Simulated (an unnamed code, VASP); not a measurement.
# AlH3 (Pnnm (measured, COD) AlH3, size series): VASP beside the unnamed code

One calculation is typed for both programs; each brings its own data sets. How far apart do they land? Of the first pair: The structure shown is the start of the unnamed-code relaxation below; VASP solves that cell, so the two are compared at the walk's first step.

Main program and level: unnamed code; plane waves, with VASP 6.6.1 beside it; PBE.

## 1. Starting point

The cell holds 192 atoms: 48 Al and 144 H. Its edges and angles: a = 10.761 Å, b = 14.711 Å, c = 11.550 Å, α = 90.0°, β = 90.0°, γ = 90.0°. It derives from AlH3 (Pnnm (measured, COD)), repeated 2×2×2. As first built, before any earlier steps moved the atoms or strained the cell (in the runner's words): Pnnm (measured, COD) AlH3 (cell 5.381, 7.356, 5.775, 90, 90, 90), 2 x 2 x 2 conventional cells; ideal positions.

## 2. The unnamed code: relaxation, PBE

The unnamed code runs on its default PAW (the set named soft_2) files.

The two programs are compared at the cell with which this relaxation starts, whose forces are those of its first step.

The input, input.yaml:

```yaml
crystal:
  lattice:
    - [10.7612, 0.0, 0.0]
    - [0.0, 14.711, 0.0]
    - [0.0, 0.0, 11.5502]
  atoms:
    - { symbol: Al, position: [0.0, 0.0, 0.24999999999999997] }
    - { symbol: Al, position: [0.25, 0.25, 0.0] }
    - { symbol: Al, position: [0.39371, 0.04243, 0.0] }
    - { symbol: Al, position: [0.10629, 0.45757000000000003, 0.0] }
    - { symbol: Al, position: [0.35629, 0.29243, 0.24999999999999997] }
    - { symbol: Al, position: [0.14371, 0.20757, 0.24999999999999997] }
    - { symbol: H, position: [0.0, 0.25, 0.24999999999999997] }
    - { symbol: H, position: [0.25, 0.0, 0.0] }
    - { symbol: H, position: [0.3811, 0.03885, 0.1544] }
    - { symbol: H, position: [0.1189, 0.46115000000000006, 0.1544] }
    - { symbol: H, position: [0.36890000000000006, 0.28885, 0.09559999999999996] }
    - { symbol: H, position: [0.1311, 0.21115, 0.09559999999999996] }
    - { symbol: H, position: [0.1189, 0.46115000000000006, 0.34559999999999996] }
    - { symbol: H, position: [0.3811, 0.03885, 0.34559999999999996] }
    - { symbol: H, position: [0.1311, 0.21115, 0.4044] }
    - { symbol: H, position: [0.36890000000000006, 0.28885, 0.4044] }
    - { symbol: H, position: [0.046799999999999994, 0.0651, 0.0] }
    - { symbol: H, position: [0.4532, 0.4349, 0.0] }
    - { symbol: H, position: [0.2032, 0.3151, 0.24999999999999997] }
    - { symbol: H, position: [0.2968, 0.18489999999999998, 0.24999999999999997] }
    - { symbol: H, position: [0.3125, 0.13875, 0.0] }
    - { symbol: H, position: [0.1875, 0.36124999999999996, 0.0] }
    - { symbol: H, position: [0.4375, 0.38875000000000004, 0.24999999999999997] }
    - { symbol: H, position: [0.0625, 0.11124999999999999, 0.24999999999999997] }
    - { symbol: Al, position: [0.0, 0.0, 0.7499999999999999] }
    - { symbol: Al, position: [0.25, 0.25, 0.49999999999999994] }
    - { symbol: Al, position: [0.39371, 0.04243, 0.49999999999999994] }
    - { symbol: Al, position: [0.10629, 0.45757000000000003, 0.49999999999999994] }
    - { symbol: Al, position: [0.35629, 0.29243, 0.7499999999999999] }
    - { symbol: Al, position: [0.14371, 0.20757, 0.7499999999999999] }
[... 156 atom lines left out ...]
    - { symbol: H, position: [0.7032, 0.8150999999999999, 0.7499999999999999] }
    - { symbol: H, position: [0.7968000000000001, 0.6849000000000001, 0.7499999999999999] }
    - { symbol: H, position: [0.8125, 0.6387500000000003, 0.49999999999999994] }
    - { symbol: H, position: [0.6875, 0.86125, 0.49999999999999994] }
    - { symbol: H, position: [0.9375, 0.88875, 0.7499999999999999] }
    - { symbol: H, position: [0.5625, 0.6112500000000001, 0.7499999999999999] }
kpoints:
  mp_grid:
    grid: [1, 1, 1]
hamiltonian:
  xc: pbe
scf:
  occupations:
    method: fixed
relax:
  f_tol: 0.05
  max_steps: 150
output:
  forces: true
```

Command:

```
$ python workflow.py
```

This run, without the script's others, took 25 s on 4 threads of Arm Neoverse V1, shared host.

## 3. VASP: single point, PBE, start cell, pair 1

The same cell, functional and mesh now go to VASP, with its own data sets.

Lines of VASP's logs that name or quote its potential files are left out.

The input, INCAR:

```
SYSTEM = AlH3
PREC = Accurate
ENCUT = 400
EDIFF = 1E-06
NELM = 120
ISMEAR = 0
SIGMA = 0.01
LREAL = Auto
ALGO = Normal
GGA = PE
NBANDS = 278
LORBIT = 11
LWAVE = .FALSE.
LCHARG = .FALSE.
ISIF = 2
LASPH = .TRUE.
GGA_COMPAT = .FALSE.
EFERMI = MIDGAP
```

The input, POSCAR:

```
AlH3
1.0
   10.7612000000      0.0000000000      0.0000000000
    0.0000000000     14.7110000000      0.0000000000
    0.0000000000      0.0000000000     11.5502000000
Al H
48 144
Direct
    0.0000000000      0.0000000000      0.2500043289
    0.2500000000      0.2500033988      0.0000000000
    0.3937107386      0.0424308341      0.0000000000
    0.1062892614      0.4575691659      0.0000000000
    0.3562892614      0.2924274353      0.2500043289
    0.1437107386      0.2075725647      0.2500043289
    0.0000000000      0.0000000000      0.7499956711
    0.2500000000      0.2500033988      0.5000000000
    0.3937107386      0.0424308341      0.5000000000
    0.1062892614      0.4575691659      0.5000000000
    0.3562892614      0.2924274353      0.7499956711
    0.1437107386      0.2075725647      0.7499956711
    0.0000000000      0.5000000000      0.2500043289
    0.2500000000      0.7499966012      0.0000000000
    0.3937107386      0.5424308341      0.0000000000
    0.1062892614      0.9575691659      0.0000000000
    0.3562892614      0.7924274353      0.2500043289
    0.1437107386      0.7075725647      0.2500043289
    0.0000000000      0.5000000000      0.7499956711
    0.2500000000      0.7499966012      0.5000000000
    0.3937107386      0.5424308341      0.5000000000
    0.1062892614      0.9575691659      0.5000000000
    0.3562892614      0.7924274353      0.7499956711
    0.1437107386      0.7075725647      0.7499956711
    0.5000000000      0.0000000000      0.2500043289
    0.7500000000      0.2500033988      0.0000000000
    0.8937107386      0.0424308341      0.0000000000
    0.6062892614      0.4575691659      0.0000000000
    0.8562892614      0.2924274353      0.2500043289
    0.6437107386      0.2075725647      0.2500043289
[... 156 atom lines left out ...]
    0.7032022451      0.8150975461      0.7499956711
    0.7967977549      0.6849024539      0.7499956711
    0.8125023232      0.6387533138      0.5000000000
    0.6874976768      0.8612466862      0.5000000000
    0.9374976768      0.8887499150      0.7499956711
    0.5625023232      0.6112500850      0.7499956711
```

The input, KPOINTS:

```
Automatic mesh
0
Gamma
1 1 1
0 0 0
```

Potentials, in the order of the species: Al and H (PBE family, release 64).

Command:

```
$ export OMP_NUM_THREADS=3
$ mpirun -np 1 vasp_gam
```

Output:

```text
[banner, memory and clock lines left out]
running    1 mpi-ranks, on    1 nodes
[...]
Offloading initialized ...    1 GPUs detected
[...]
LDA part: xc-table for (Slater+PW92), standard interpolation
 POSCAR, INCAR and KPOINTS ok, starting setup
[...]
entering main loop
       N       E                     dE             d eps       ncg     rms          rms(c)
DAV:   1     0.871358698248E+03    0.87136E+03   -0.98607E+04   556   0.723E+02
DAV:   2    -0.494163235176E+03   -0.13655E+04   -0.11533E+04   840   0.153E+02
DAV:   3    -0.689434362927E+03   -0.19527E+03   -0.19105E+03   664   0.523E+01
DAV:   4    -0.694773084468E+03   -0.53387E+01   -0.53299E+01   680   0.937E+00
[...]
DAV:  13    -0.658769066115E+03    0.43012E-04   -0.26227E-04   608   0.249E-02    0.165E-02
DAV:  14    -0.658769077951E+03   -0.11836E-04   -0.41645E-05   672   0.877E-03    0.130E-02
DAV:  15    -0.658769078699E+03   -0.74822E-06   -0.40445E-06   648   0.311E-03
   1 F= -.65876908E+03 E0= -.65876908E+03  d E =0.000000E+00
```

From OUTCAR (step 3):

```text
  FREE ENERGIE OF THE ION-ELECTRON SYSTEM (eV)
  ---------------------------------------------------
  free  energy   TOTEN  =      -658.7690786989 eV

  energy  without entropy=     -658.7690786989  energy(sigma->0) =     -658.76907870
```

The run ends at a pressure of -0.45 GPa, with forces up to 0.77 eV/Å.

## 4. Comparison

Known differences besides the potentials themselves: fixed occupations in the unnamed code, narrow Gaussian smearing in VASP; the unnamed code takes its cutoff from its data sets, VASP runs at 400 eV. Total energies have different zeros and are not compared.

Forces on 7 of the 192 atoms, those with the largest forces and the largest differences (eV/Å; atoms numbered as in POSCAR):

| atom | unnamed code x, y, z | VASP x, y, z |
| --- | --- | --- |
| H59 | 0.056, 0.758, 0.000 | 0.056, 0.767, 0.000 |
| H60 | -0.056, -0.758, 0.000 | -0.056, -0.767, 0.000 |
| H61 | -0.056, 0.758, 0.000 | -0.056, 0.767, 0.000 |
| H62 | 0.056, -0.758, 0.000 | 0.056, -0.767, 0.000 |
| H114 | -0.056, -0.758, 0.000 | -0.056, -0.767, 0.000 |
| H115 | -0.056, 0.758, 0.000 | -0.056, 0.767, 0.000 |
| H116 | 0.056, -0.758, 0.000 | 0.056, -0.767, 0.000 |

The forces differ by 3.2 meV/Å r.m.s., which is 0.9 % of the r.m.s. force of 0.366 eV/Å (both taken over all components).

## 5. The unnamed code: relaxation, PBE

This run makes the geometry at which the two programs are then compared.

The structure compared here is the end of the unnamed-code relaxation.

This is the run of step 2 again, met here at its other cell.

## 6. VASP: single point, PBE, relaxed atoms in a fixed cell, pair 2

The same cell, functional and mesh now go to VASP, with its own data sets.

INCAR is that of step 3.

The input, POSCAR:

```
AlH3
1.0
   10.7612000000      0.0000000000      0.0000000000
    0.0000000000     14.7110000000      0.0000000000
    0.0000000000      0.0000000000     11.5502000000
Al H
48 144
Direct
    0.0000000000      0.0000000000      0.2500000000
    0.2500000000      0.2500000000      0.0000000000
    0.3944200000      0.0433000000      0.0000000000
    0.1055800000      0.4567000000      0.0000000000
    0.3555800000      0.2933000000      0.2500000000
    0.1444200000      0.2067000000      0.2500000000
    0.0000000000      0.0000000000      0.7500000000
    0.2500000000      0.2500000000      0.5000000000
    0.3944200000      0.0433000000      0.5000000000
    0.1055800000      0.4567000000      0.5000000000
    0.3555800000      0.2933000000      0.7500000000
    0.1444200000      0.2067000000      0.7500000000
    0.0000000000      0.5000000000      0.2500000000
    0.2500000000      0.7500000000      0.0000000000
    0.3944200000      0.5433000000      0.0000000000
    0.1055800000      0.9567000000      0.0000000000
    0.3555800000      0.7933000000      0.2500000000
    0.1444200000      0.7067000000      0.2500000000
    0.0000000000      0.5000000000      0.7500000000
    0.2500000000      0.7500000000      0.5000000000
    0.3944200000      0.5433000000      0.5000000000
    0.1055800000      0.9567000000      0.5000000000
    0.3555800000      0.7933000000      0.7500000000
    0.1444200000      0.7067000000      0.7500000000
    0.5000000000      0.0000000000      0.2500000000
    0.7500000000      0.2500000000      0.0000000000
    0.8944200000      0.0433000000      0.0000000000
    0.6055800000      0.4567000000      0.0000000000
    0.8555800000      0.2933000000      0.2500000000
    0.6444200000      0.2067000000      0.2500000000
[... 156 atom lines left out ...]
    0.6997100000      0.8197300000      0.7500000000
    0.8002900000      0.6802700000      0.7500000000
    0.8383100000      0.6512800000      0.5000000000
    0.6616900000      0.8487200000      0.5000000000
    0.9116900000      0.9012800000      0.7500000000
    0.5883100000      0.5987200000      0.7500000000
```

KPOINTS is that of step 3.

Output:

```text
[... set-up lines as in an earlier step ...]
 entering main loop
       N       E                     dE             d eps       ncg     rms          rms(c)
DAV:   1     0.884348438087E+03    0.88435E+03   -0.98747E+04   556   0.723E+02
DAV:   2    -0.497557049177E+03   -0.13819E+04   -0.11942E+04   840   0.154E+02
DAV:   3    -0.696194817880E+03   -0.19864E+03   -0.19447E+03   664   0.522E+01
DAV:   4    -0.701610493346E+03   -0.54157E+01   -0.54068E+01   696   0.944E+00
[...]
DAV:  13    -0.665714043169E+03   -0.57281E-06   -0.64442E-05   672   0.132E-02    0.875E-03
DAV:  14    -0.665714047668E+03   -0.44985E-05   -0.11663E-05   624   0.496E-03    0.476E-03
DAV:  15    -0.665714047981E+03   -0.31292E-06   -0.61543E-07   520   0.144E-03
   1 F= -.66571405E+03 E0= -.66571405E+03  d E =0.000000E+00
```

Parts of OUTCAR (step 6):

```text
  FREE ENERGIE OF THE ION-ELECTRON SYSTEM (eV)
  ---------------------------------------------------
  free  energy   TOTEN  =      -665.7140479807 eV

  energy  without entropy=     -665.7140479807  energy(sigma->0) =     -665.71404798
```

The run ends at a pressure of 0.60 GPa, with forces up to 0.023 eV/Å.

## 7. Side by side

The two programs side by side:

| quantity | unnamed code | VASP | difference |
| --- | --- | --- | --- |
| gap on the k mesh (eV) | 3.416 | 3.402 | +0.015 |

The largest component of a force difference here is 10 meV/Å. A gap on the mesh is an upper bound, since the band edges may lie between its points.

## 8. What came out

```json
{
 "r.m.s. force difference (single point, PBE, start cell, pair 1)": "0.86 % of the r.m.s. force",
 "difference in gap on the k mesh (single point, PBE, relaxed atoms in a fixed cell, pair 2)": "0.015 eV"
}
```

In words: The r.m.s. force difference is 0.86 % of the r.m.s. force (single point, PBE, start cell, pair 1), within the 3 % picked in this series as the mark of a large difference. Such differences can come from data sets, numerical settings and the points named under the comparisons, not from the functional's error against experiment.

[Lines on the potential files, build, host, timing and source positions are cut from VASP's logs without a mark.]

[Logs are printed without paths, hosts, clocks, repeated set-up lines and the standing remarks that a program may print on its own settings, such as how far it seeks lower states.]

[Hosts, paths, dates, database ids (printed as entryN), source tags and the programs' standing remarks are cut or masked in the printed files.]

[VASP runs that did not converge can be left out without a line of their own.]
